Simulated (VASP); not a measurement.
# SrTl (P4mm) in VASP: a series of runs, part 2 of 3

VASP 6.6.1. Earlier steps stand in the parts before.

**3. Single point, PBEsol**

INCAR

```
SYSTEM = SrTl
PREC     = Accurate       ! precision mode
ENCUT    = 520            ! plane-wave cutoff, eV
EDIFF    = 1E-6           ! SCF threshold, eV
ISMEAR   = 0              ! smearing method
SIGMA    = 0.15           ! smearing width, eV
LREAL    = .False.        ! projectors in reciprocal space
LASPH    = .True.         ! aspherical terms in the spheres
NELM     = 60             ! most SCF steps
ALGO     = Fast           ! electronic algorithm
ISIF     = 2              ! what is computed and relaxed
LWAVE    = .False.        ! write WAVECAR
LCHARG   = .False.        ! write CHGCAR
GGA      = PS             ! functional
NBANDS   = 18             ! bands
```

KPOINTS

```
Automatic mesh
0
Gamma
  12 12 12
  0 0 0
```

POSCAR

```
SrTl
1.0
    4.0320000000      0.0000000000      0.0000000000
    0.0000000000      4.0320000000      0.0000000000
    0.0000000000      0.0000000000      4.0320000000
Sr Tl
1 1
Direct
   -0.0930059524      0.0000000000      0.0000000000
    0.5000000000      0.5000000000      0.5000000000
```

Potentials or basis: VASP PAW PBE potentials, release 64 (Sr_sv, Tl_d).

Command:

```bash
$ cat potpaw_PBE.64/Sr_sv/POTCAR potpaw_PBE.64/Tl_d/POTCAR > POTCAR
$ mpirun -np 1 vasp_std > vasp.out
```

OUTCAR:

```text
SYSTEM = SrTl
   PREC = Accurate
   ENCUT = 520
   EDIFF = 1E-6
   ISMEAR = 0
   LREAL = .False.
   LASPH = .True.
   NELM = 60
   ISIF = 2
   GGA = PS

 ion  position               nearest neighbor table
   1  0.907  0.000  0.000-   2 3.29   2 3.29   2 3.29   2 3.29   2 3.72   2 3.72   2 3.72   2 3.72

   2  0.500  0.500  0.500-   1 3.29   1 3.29   1 3.29   1 3.29   1 3.72   1 3.72   1 3.72   1 3.72

  LATTYP: Found a simple cubic cell.
 ALAT       =     4.0320000000

  Lattice vectors:

 A1 = (   4.0320000000,   0.0000000000,   0.0000000000)
[... 693 lines left out ...]

  FORCE on cell =-STRESS in cart. coord.  units (eV):
  Direction    XX          YY          ZZ          XY          YZ          ZX
  --------------------------------------------------------------------------------------
  -------------------------------------------------------------------------------------
  Total        0.0340007      0.4141086      0.4141086      0.0000000      0.0000000      0.0000000
  in kB        0.8310686     10.1219294     10.1219294      0.0000000      0.0000000      0.0000000
  external PRESSURE =       7.0249758 kB  Pullay stress =       0.0000000 kB

 VOLUME and BASIS-vectors are now :
 -----------------------------------------------------------------------------
  energy-cutoff  :      520.00
  volume of cell :       65.55
      direct lattice vectors                 reciprocal lattice vectors
     4.032000000  0.000000000  0.000000000     0.248015873  0.000000000  0.000000000
     0.000000000  4.032000000  0.000000000     0.000000000  0.248015873  0.000000000
     0.000000000  0.000000000  4.032000000     0.000000000  0.000000000  0.248015873

 POSITION                                       TOTAL-FORCE (eV/Angst)
 -----------------------------------------------------------------------------------
      3.65700      0.00000      0.00000         0.708301      0.000000     -0.000000
      2.01600      2.01600      2.01600        -0.708301     -0.000000      0.000000
 -----------------------------------------------------------------------------------
    total drift:                               -0.002141      0.000000      0.000000

  FREE ENERGIE OF THE ION-ELECTRON SYSTEM (eV)
  ---------------------------------------------------
  free  energy   TOTEN  =        -5.2816022311 eV

  energy  without entropy=       -5.2626438693  energy(sigma->0) =       -5.27212305
```

stdout:

```text
POSCAR found type information on POSCAR SrTl
 POSCAR found :  2 types and       2 ions
 scaLAPACK will be used
 -----------------------------------------------------------------------------
|                                                                             |
|                                                                             |
|     You enforced a specific xc type in the INCAR file but a different       |
|     I HOPE YOU KNOW WHAT YOU ARE DOING!                                     |
|                                                                             |
 -----------------------------------------------------------------------------

 LDA part: xc-table for (Slater+PW92), standard interpolation
 POSCAR, INCAR and KPOINTS ok, starting setup
 FFT: planning ... GRIDC
 FFT: planning ... GRID_SOFT
 FFT: planning ... GRID
 WAVECAR not read
 entering main loop
WARNING in EDDRMM: call to ZHEGV failed, returncode =   8  4     14
WARNING in EDDRMM: call to ZHEGV failed, returncode =   6  3     16
WARNING in EDDRMM: call to ZHEGV failed, returncode =   6  3     13
WARNING in EDDRMM: call to ZHEGV failed, returncode =   8  4     11
WARNING in EDDRMM: call to ZHEGV failed, returncode =   8  4     15
WARNING in EDDRMM: call to ZHEGV failed, returncode =   8  4     17
```

Wall time 2.4 min (1 thread of Oxide Virtual Turin-like, shared host); peak memory 0.32 GiB.

Results:

```
Free energy            : -5.2816 eV
Pressure               : 0.7 GPa
Largest force          : 0.708 eV/Å
Band gap on the k mesh : zero (an odd number of electrons rules out a gap without spin polarisation)
```

Forces in eV/Å, atoms in the order of the input:
```
Sr   0.708  0.000  0.000
Tl  -0.708  0.000  0.000
```

Levels at points of the mesh, in eV from the Fermi level:
| k point | band 8 | band 9 | band 10 | band 11 | band 12 | band 13 | band 14 | band 15 | band 16 | band 17 |
| --- | --- | --- | --- | --- | --- | --- | --- | --- | --- | --- |
| (0.00, 0.00, 0.00) | -11.34 | -11.34 | -7.91 | 0.81 | 1.23 | 2.84 | 2.84 | 3.58 | 4.39 | 5.09 |
| (0.50, 0.00, 0.00) | -11.37 | -11.31 | -6.45 | -2.92 | 1.61 | 1.66 | 1.66 | 5.07 | 6.05 | 6.37 |
| (0.00, 0.50, 0.00) | -11.35 | -11.32 | -6.39 | -2.96 | 1.53 | 1.65 | 1.86 | 5.17 | 5.75 | 5.92 |
| (0.50, 0.50, 0.00) | -11.40 | -11.22 | -5.95 | -0.90 | -0.86 | 1.07 | 3.18 | 3.77 | 4.70 | 5.44 |
| (0.00, 0.50, 0.50) | -11.39 | -11.23 | -6.06 | -0.82 | -0.82 | 0.98 | 3.64 | 3.64 | 4.02 | 5.72 |
| (0.50, 0.50, 0.50) | -11.23 | -11.22 | -4.87 | -1.39 | -1.39 | -1.27 | 4.18 | 4.18 | 4.38 | 6.43 |

Caveat: the cell differs from its parent crystal (all Sr atoms moved +0.375 Å, as atom 1 towards its neighbour atom 1 (Sr) at 4.032 Å); the PAW data sets were made with another functional, which shifts forces and pressure a little; spin-orbit coupling is left out, which moves the levels of the heavy elements.

**4. Single point, PBEsol**

INCAR

```
SYSTEM = SrTl
  ALGO = Fast
  EDIFF = 1E-6
  ENCUT = 520
  GGA = PS
  ISIF = 2
  ISMEAR = 0
  LASPH = .True.
  LCHARG = .True.
  LELF = .True.
  LREAL = .False.
  LVHAR = .True.
  LWAVE = .False.
  NBANDS = 18
  NELM = 80
  PREC = Accurate
  SIGMA = 0.15
```

KPOINTS

```
k-points
0
Gamma
  12 12 12
  0 0 0
```

Edit POSCAR of step 3 so:

```diff
@@ -8,3 +8,3 @@
 Direct
-   -0.0930059524      0.0000000000      0.0000000000
+    0.0620039683      0.0000000000      0.0000000000
     0.5000000000      0.5000000000      0.5000000000
```

Command:

```bash
$ cat potpaw_PBE.64/Sr_sv/POTCAR potpaw_PBE.64/Tl_d/POTCAR > POTCAR
$ mpirun -np 1 vasp_std > vasp.out
```

Wall time 3.1 min (1 thread of Oxide Virtual Turin-like, shared host); peak memory 0.32 GiB.

It converged, with:

```yaml
Free_energy: -5.3559 eV
Pressure: 0.2 GPa
Largest_force: 0.477 eV/Å
Band_gap_on_the_k_mesh: zero (an odd number of electrons rules out a gap without spin polarisation)
```

Forces in eV/Å, atoms in the order of the input:
```
Sr  -0.477  0.000  0.000
Tl   0.477  0.000  0.000
```

Stress tensor (GPa, compression positive):
```
-0.13  0.00  0.00
 0.00  0.29  0.00
 0.00  0.00  0.29
```

Levels at points of the mesh, in eV from the Fermi level:
```csv
k point,band 10,band 11,band 12,band 13,band 14,band 15
"(0.00, 0.00, 0.00)",-7.91,1.00,1.22,2.86,2.86,3.23
"(0.50, 0.00, 0.00)",-6.42,-2.96,1.60,1.63,1.63,5.07
"(0.00, 0.50, 0.00)",-6.39,-2.98,1.57,1.62,1.72,5.12
"(0.50, 0.50, 0.00)",-5.97,-0.87,-0.85,1.00,3.42,3.74
"(0.00, 0.50, 0.50)",-6.02,-0.83,-0.83,0.96,3.68,3.68
"(0.50, 0.50, 0.50)",-4.78,-1.43,-1.43,-1.37,4.27,4.27
```

Caveat: the cell differs from its parent crystal (all Sr atoms moved -0.250 Å, as atom 1 towards its neighbour atom 1 (Sr) at 4.032 Å); the PAW data sets were made with another functional, which shifts forces and pressure a little; spin-orbit coupling is left out, which moves the levels of the heavy elements.

**5. Single point, PBEsol**

INCAR

```
PREC = Accurate
ENCUT = 520
EDIFF = 1E-6
ISMEAR = 0
SIGMA = 0.15
LREAL = F
LASPH = T
NELM = 80
ALGO = Fast
ISIF = 2
LWAVE = F
LCHARG = T
GGA = PS
LELF = T
LVHAR = T
NBANDS = 18
```

KPOINTS

```
Automatic mesh
0
Gamma
  12 12 12
```

Edit POSCAR of step 4 so:

```diff
@@ -8,3 +8,3 @@
 Direct
-    0.0620039683      0.0000000000      0.0000000000
+   -0.1085069444      0.0000000000      0.0000000000
     0.5000000000      0.5000000000      0.5000000000
```

Potentials or basis: VASP PAW PBE potentials, release 64 (Sr_sv, Tl_d).

Command:

```bash
$ cat potpaw_PBE.64/Sr_sv/POTCAR potpaw_PBE.64/Tl_d/POTCAR > POTCAR
$ mpirun -np 1 vasp_std > vasp.out
```

OUTCAR:

```text
PREC = Accurate
   ENCUT = 520
   EDIFF = 1E-6
   ISMEAR = 0
   LREAL = F
   LASPH = T
   NELM = 80
   ISIF = 2
   GGA = PS

 ion  position               nearest neighbor table
   1  0.891  0.000  0.000-   2 3.26   2 3.26   2 3.26   2 3.26   2 3.76   2 3.76   2 3.76   2 3.76

   2  0.500  0.500  0.500-   1 3.26   1 3.26   1 3.26   1 3.26   1 3.76   1 3.76   1 3.76   1 3.76

  LATTYP: Found a simple cubic cell.
 ALAT       =     4.0320000000

  Lattice vectors:

[... 690 lines left out ...]

 [... further k-points ...]

------------------------ aborting loop because EDIFF is reached ----------------------------------------

  FORCE on cell =-STRESS in cart. coord.  units (eV):
  Direction    XX          YY          ZZ          XY          YZ          ZX
  --------------------------------------------------------------------------------------
  -------------------------------------------------------------------------------------
  Total        0.0813506      0.6043184      0.6043184      0.0000000      0.0000000     -0.0000000
  in kB        1.9884287     14.7711677     14.7711677      0.0000000      0.0000000     -0.0000000
  external PRESSURE =      10.5102547 kB  Pullay stress =       0.0000000 kB

 VOLUME and BASIS-vectors are now :
 -----------------------------------------------------------------------------
  energy-cutoff  :      520.00
  volume of cell :       65.55
      direct lattice vectors                 reciprocal lattice vectors
     4.032000000  0.000000000  0.000000000     0.248015873  0.000000000  0.000000000
     0.000000000  4.032000000  0.000000000     0.000000000  0.248015873  0.000000000
     0.000000000  0.000000000  4.032000000     0.000000000  0.000000000  0.248015873

 POSITION                                       TOTAL-FORCE (eV/Angst)
 -----------------------------------------------------------------------------------
      3.59450      0.00000      0.00000         0.820018     -0.000000      0.000000
      2.01600      2.01600      2.01600        -0.820018      0.000000     -0.000000
 -----------------------------------------------------------------------------------
    total drift:                               -0.002444      0.000000      0.000000

  FREE ENERGIE OF THE ION-ELECTRON SYSTEM (eV)
  ---------------------------------------------------
  free  energy   TOTEN  =        -5.2337600183 eV

  energy  without entropy=       -5.2145684023  energy(sigma->0) =       -5.22416421
```

OSZICAR:

```text
N       E                     dE             d eps       ncg     rms          rms(c)
DAV:   1     0.105529703683E+03    0.10553E+03   -0.11254E+04  7064   0.113E+03
DAV:   2    -0.904387416188E+00   -0.10643E+03   -0.10477E+03  8160   0.254E+02
DAV:   3    -0.529512095639E+01   -0.43907E+01   -0.43669E+01 12084   0.363E+01
DAV:   4    -0.535340904623E+01   -0.58288E-01   -0.58088E-01  8736   0.353E+00
DAV:   5    -0.535455352045E+01   -0.11445E-02   -0.11440E-02  9090   0.435E-01    0.184E+01
RMM:   6    -0.525174769537E+01    0.10281E+00   -0.19276E-01  7409   0.286E+00    0.103E+01
RMM:   7    -0.523587789174E+01    0.15870E-01   -0.12307E-01  7714   0.273E+00    0.826E-01
RMM:   8    -0.523333765452E+01    0.25402E-02   -0.22782E-02  8921   0.101E+00    0.142E-01
RMM:   9    -0.523363682588E+01   -0.29917E-03   -0.34098E-03 10810   0.286E-01    0.105E-01
RMM:  10    -0.523372895852E+01   -0.92133E-04   -0.67304E-04 12003   0.119E-01    0.644E-02
RMM:  11    -0.523374533283E+01   -0.16374E-04   -0.17349E-04 11388   0.691E-02    0.516E-02
RMM:  12    -0.523375466671E+01   -0.93339E-05   -0.65160E-05 11644   0.363E-02    0.484E-03
RMM:  13    -0.523375780980E+01   -0.31431E-05   -0.26326E-05 10133   0.206E-02    0.614E-03
RMM:  14    -0.523375925489E+01   -0.14451E-05   -0.10274E-05  8732   0.131E-02    0.367E-03
RMM:  15    -0.523376001827E+01   -0.76338E-06   -0.47778E-06  7667   0.895E-03
   1 F= -.52337600E+01 E0= -.52241642E+01  d E =-.191916E-01
```

stdout:

```text
POSCAR found type information on POSCAR SrTl
 POSCAR found :  2 types and       2 ions
 scaLAPACK will be used
 -----------------------------------------------------------------------------
|                                                                             |
|                                                                             |
|     You enforced a specific xc type in the INCAR file but a different       |
|     I HOPE YOU KNOW WHAT YOU ARE DOING!                                     |
|                                                                             |
 -----------------------------------------------------------------------------

 LDA part: xc-table for (Slater+PW92), standard interpolation
 POSCAR, INCAR and KPOINTS ok, starting setup
 FFT: planning ... GRIDC
 FFT: planning ... GRID_SOFT
 FFT: planning ... GRID
 WAVECAR not read
 entering main loop
WARNING in EDDRMM: call to ZHEGV failed, returncode =   6  3     11
WARNING in EDDRMM: call to ZHEGV failed, returncode =   6  3     17
WARNING in EDDRMM: call to ZHEGV failed, returncode =   8  4     15
```

Run time: 3 min. Hardware: 1 thread of Oxide Virtual Turin-like, shared host; peak memory 0.33 GiB.

What came out:

```
Free energy            : -5.2338 eV
Pressure               : 1.1 GPa
Largest force          : 0.820 eV/Å
Band gap on the k mesh : zero (an odd number of electrons rules out a gap without spin polarisation)
```

Forces in eV/Å, atoms in the order of the input:
```
Sr   0.820  0.000  0.000
Tl  -0.820  0.000  0.000
```

Stress tensor (GPa, compression positive):
```
0.20 0.00 0.00
0.00 1.48 0.00
0.00 0.00 1.48
```

Caveat: the cell differs from its parent crystal (all Sr atoms moved +0.438 Å, as atom 1 towards its neighbour atom 1 (Sr) at 4.032 Å); the PAW data sets were made with another functional, which shifts forces and pressure a little; spin-orbit coupling is left out, which moves the levels of the heavy elements.

(Continued in part 3 of 3.)
